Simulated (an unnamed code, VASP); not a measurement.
# BN: VASP beside the unnamed code, part 2 of 2

Aim: how closely do two programs agree when they are given the same cell, functional and k mesh?

VASP 6.6.1 and the unnamed code.

So far. Step 2 (unnamed code: single point, LDA): The run ends at a pressure of -4.59 GPa.

## Step 6: VASP: band structure, LDA

Level of this step: LDA; plane waves and PAW (B, N) (VASP).

The same cell, functional (in two slightly different forms), mesh and smearing now go to VASP, with its own data sets and cutoff.

Contents of INCAR:

```
SYSTEM = BN
PREC = Accurate
ENCUT = 520
EDIFF = 1E-06
NELM = 100
ISMEAR = -1
SIGMA = 0.05
LREAL = .FALSE.
ALGO = Normal
GGA = CA
NBANDS = 22
LORBIT = 11
LWAVE = .FALSE.
LCHARG = .FALSE.
KPAR = 4
```

Contents of POSCAR:

```
BN
1.0
    2.5039900000      0.0000000000      0.0000000000
   -1.2519950000      2.1685189508      0.0000000000
    0.0000000000      0.0000000000      6.6612000000
B N
2 2
Direct
    0.3627380000      0.7201070000      0.2486630000
    0.6501830000      0.3312160000      0.7556490000
    0.3292420000      0.6132660000      0.7499200000
    0.6711900000      0.3386450000      0.2434000000
```

Contents of KPOINTS:

```
Automatic mesh
0
Gamma
11 11 4
0 0 0
```

Contents of KPOINTS_OPT:

```
Line mode
16
Line-mode
Reciprocal
  0.00000000   0.00000000   0.00000000 GAMMA
  0.50000000   0.00000000   0.00000000 M

  0.50000000   0.00000000   0.00000000 M
  0.33333333   0.33333333   0.00000000 K

  0.33333333   0.33333333   0.00000000 K
  0.00000000   0.00000000   0.00000000 GAMMA

  0.00000000   0.00000000   0.00000000 GAMMA
  0.00000000   0.00000000   0.50000000 A

  0.00000000   0.00000000   0.50000000 A
  0.50000000   0.00000000   0.50000000 L

  0.50000000   0.00000000   0.50000000 L
  0.33333333   0.33333333   0.50000000 H

  0.33333333   0.33333333   0.50000000 H
  0.00000000   0.00000000   0.50000000 A

  0.50000000   0.00000000   0.50000000 L
  0.50000000   0.00000000   0.00000000 M

  0.33333333   0.33333333   0.00000000 K
  0.33333333   0.33333333   0.50000000 H
```

The projector-augmented-wave data sets are B and N (LDA family, release 64).

Command:

```
$ mpirun -np 4 vasp_std
```

Numbers of over 12 decimals in the logs are rounded to 6 here.

The log of the run:

```text
[... set-up lines as in an earlier step ...]
 entering main loop
       N       E                     dE             d eps       ncg     rms          rms(c)
DAV:   1     0.394165537900E+02    0.39417E+02   -0.75016E+03 10708   0.672E+02
DAV:   2    -0.396330918433E+02   -0.79050E+02   -0.73996E+02 13568   0.176E+02
DAV:   3    -0.420740637235E+02   -0.24410E+01   -0.24235E+01 13578   0.272E+01
DAV:   4    -0.420830803984E+02   -0.90167E-02   -0.90162E-02 11662   0.192E+00
[...]
DAV:  11    -0.378304318557E+02   -0.40748E-05   -0.60756E-05 12532   0.502E-02    0.272E-02
DAV:  12    -0.378304336845E+02   -0.18288E-05   -0.45969E-06 12318   0.159E-02    0.330E-03
DAV:  13    -0.378304337046E+02   -0.20134E-07   -0.35261E-07  6576   0.401E-03
   1 F= -.37830434E+02 E0= -.37830434E+02  d E =-.209716E-10
 Start KPOINTS_OPT (optional k-point list driver)
k-point batch [1-144\144]
       N       E                     dE             ncg
DAV:   1     0.117387355760E+04   -0.79338E+05     6336
DAV:   2    -0.937401906494E+04   -0.10548E+05     8042
DAV:   3    -0.969101747205E+04   -0.31700E+03     8022
DAV:   4    -0.969189249781E+04   -0.87503E+00     6964
DAV:   5    -0.969189561074E+04   -0.31129E-02     7798
DAV:   6    -0.969189562834E+04   -0.17606E-04     7228
DAV:   7    -0.969189562848E+04   -0.13513E-06     6472
```

Hardware: 4 MPI ranks of Intel Xeon 6975P-C (Granite Rapids), shared host.

From OUTCAR (step 6):

```text
  Total        0.8966148      0.9628968     -0.2192666     -1.6959509     -0.3431321      0.2039482
  in kB       39.7162487     42.6522601     -9.7125835    -75.1234573    -15.1993012      9.0340432
  external PRESSURE =      24.2186418 kB  Pullay stress =       0.0000000 kB

 POSITION                                       TOTAL-FORCE (eV/Angst)
 -----------------------------------------------------------------------------------
      0.00672      1.56157      1.65639        -0.054600     -4.996160     -0.412698
      1.21337      0.71825      5.03353         5.349689     -4.395525     -0.425347
      0.05661      1.32988      4.99537        -5.357056      4.405807      0.408846
      1.25667      0.73436      1.62134         0.061966      4.985879      0.429198
 -----------------------------------------------------------------------------------
    total drift:                               -0.000103      0.000182     -0.000302

  FREE ENERGIE OF THE ION-ELECTRON SYSTEM (eV)
  ---------------------------------------------------
  free  energy   TOTEN  =       -37.8304337046 eV

  energy  without entropy=      -37.8304337046  energy(sigma->0) =      -37.83043370

[... 1 part as in an earlier step ...]

[... 2 further parts left out ...]
[key lines of the parts left out:]
E-fermi :   3.4668
```

The run ends at a pressure of 2.42 GPa, with forces up to 6.9 eV/Å.

## Step 7: Side by side

Compared:

```tsv
quantity	unnamed code	VASP	difference
pressure (GPa)	2.12	2.42	-0.31
gap over the path points (eV)	4.054	4.042	+0.012
```

Forces (eV/Å; atoms numbered as in POSCAR):

```tsv
atom	unnamed code x, y, z	VASP x, y, z
B1	-0.055, -5.015, -0.413	-0.055, -4.996, -0.413
B2	5.374, -4.411, -0.425	5.350, -4.396, -0.425
N3	-5.381, 4.421, 0.409	-5.357, 4.406, 0.409
N4	0.062, 5.005, 0.429	0.062, 4.986, 0.429
```

Levels at points of the path, from each program's valence-band top (eV; 4 filled, then empty):

```tsv
k (reciprocal lattice)	unnamed code	VASP
0.000 0.000 0.000	-3.24 -2.82 -0.49 0.00 4.57 9.11 9.63	-3.24 -2.83 -0.49 0.00 4.56 9.09 9.61
0.133 0.000 0.000	-4.01 -3.56 -1.74 -1.12 5.15 9.22 9.44	-4.02 -3.56 -1.74 -1.12 5.14 9.21 9.45
0.300 0.000 0.000	-4.39 -3.84 -3.31 -2.55 6.87 7.47 8.09	-4.39 -3.84 -3.31 -2.54 6.87 7.47 8.10
0.467 0.000 0.000	-4.66 -4.26 -2.15 -1.03 4.18 5.67 8.47	-4.66 -4.25 -2.15 -1.02 4.17 5.66 8.46
0.500 0.000 0.000	-4.69 -4.28 -2.03 -0.98 4.05 5.57 8.51	-4.68 -4.28 -2.03 -0.97 4.04 5.56 8.50
0.467 0.067 0.000	-4.92 -4.53 -1.95 -0.93 4.10 5.54 8.82	-4.92 -4.53 -1.95 -0.92 4.09 5.53 8.82
0.411 0.178 0.000	-6.05 -5.73 -1.52 -0.65 4.30 5.32 10.29	-6.05 -5.73 -1.52 -0.65 4.29 5.32 10.29
0.356 0.289 0.000	-7.18 -6.95 -0.86 -0.42 4.37 4.84 10.20	-7.18 -6.96 -0.85 -0.41 4.37 4.84 10.18
0.289 0.289 0.000	-6.86 -6.73 -1.34 -0.44 4.39 5.36 10.53	-6.86 -6.74 -1.34 -0.43 4.39 5.35 10.51
0.178 0.178 0.000	-4.44 -4.27 -4.14 -2.43 7.12 7.59 8.24	-4.44 -4.27 -4.13 -2.43 7.12 7.59 8.24
```

The forces differ by 14 meV/Å r.m.s., which is 0.4 % of the r.m.s. force of 3.49 eV/Å (both taken over all components). Among the levels compared (up to four filled and three empty ones at each point), filled levels agree within 5 meV and empty ones within 21 meV. The unnamed code's pressure holds a Pulay correction of 0.79 GPa; VASP's holds none.

## Step 8: What came out

```yaml
difference_in_gap_on_the_k_mesh_single_point_lda: 0.016 eV
difference_in_gap_over_the_path_points_band_structure_lda: 0.012 eV
```

The difference in gap on the k mesh is 0.016 eV (single point, LDA), within the 0.08 eV picked in this series as the mark of a large difference. 1 further run on this material is not shown. Differences of this kind measure data sets and numerical settings, not the functional's error against experiment.

[Lines on the potential files, build, host, timing and source positions are cut from VASP's logs without a mark.]

[Logs are printed without paths, hosts, clocks, repeated set-up lines and the standing remarks that a program may print on its own settings, such as how far it seeks lower states.]

[Hosts, paths, dates, database ids (printed as entryN), source tags and the programs' standing remarks are cut or masked in the printed files.]
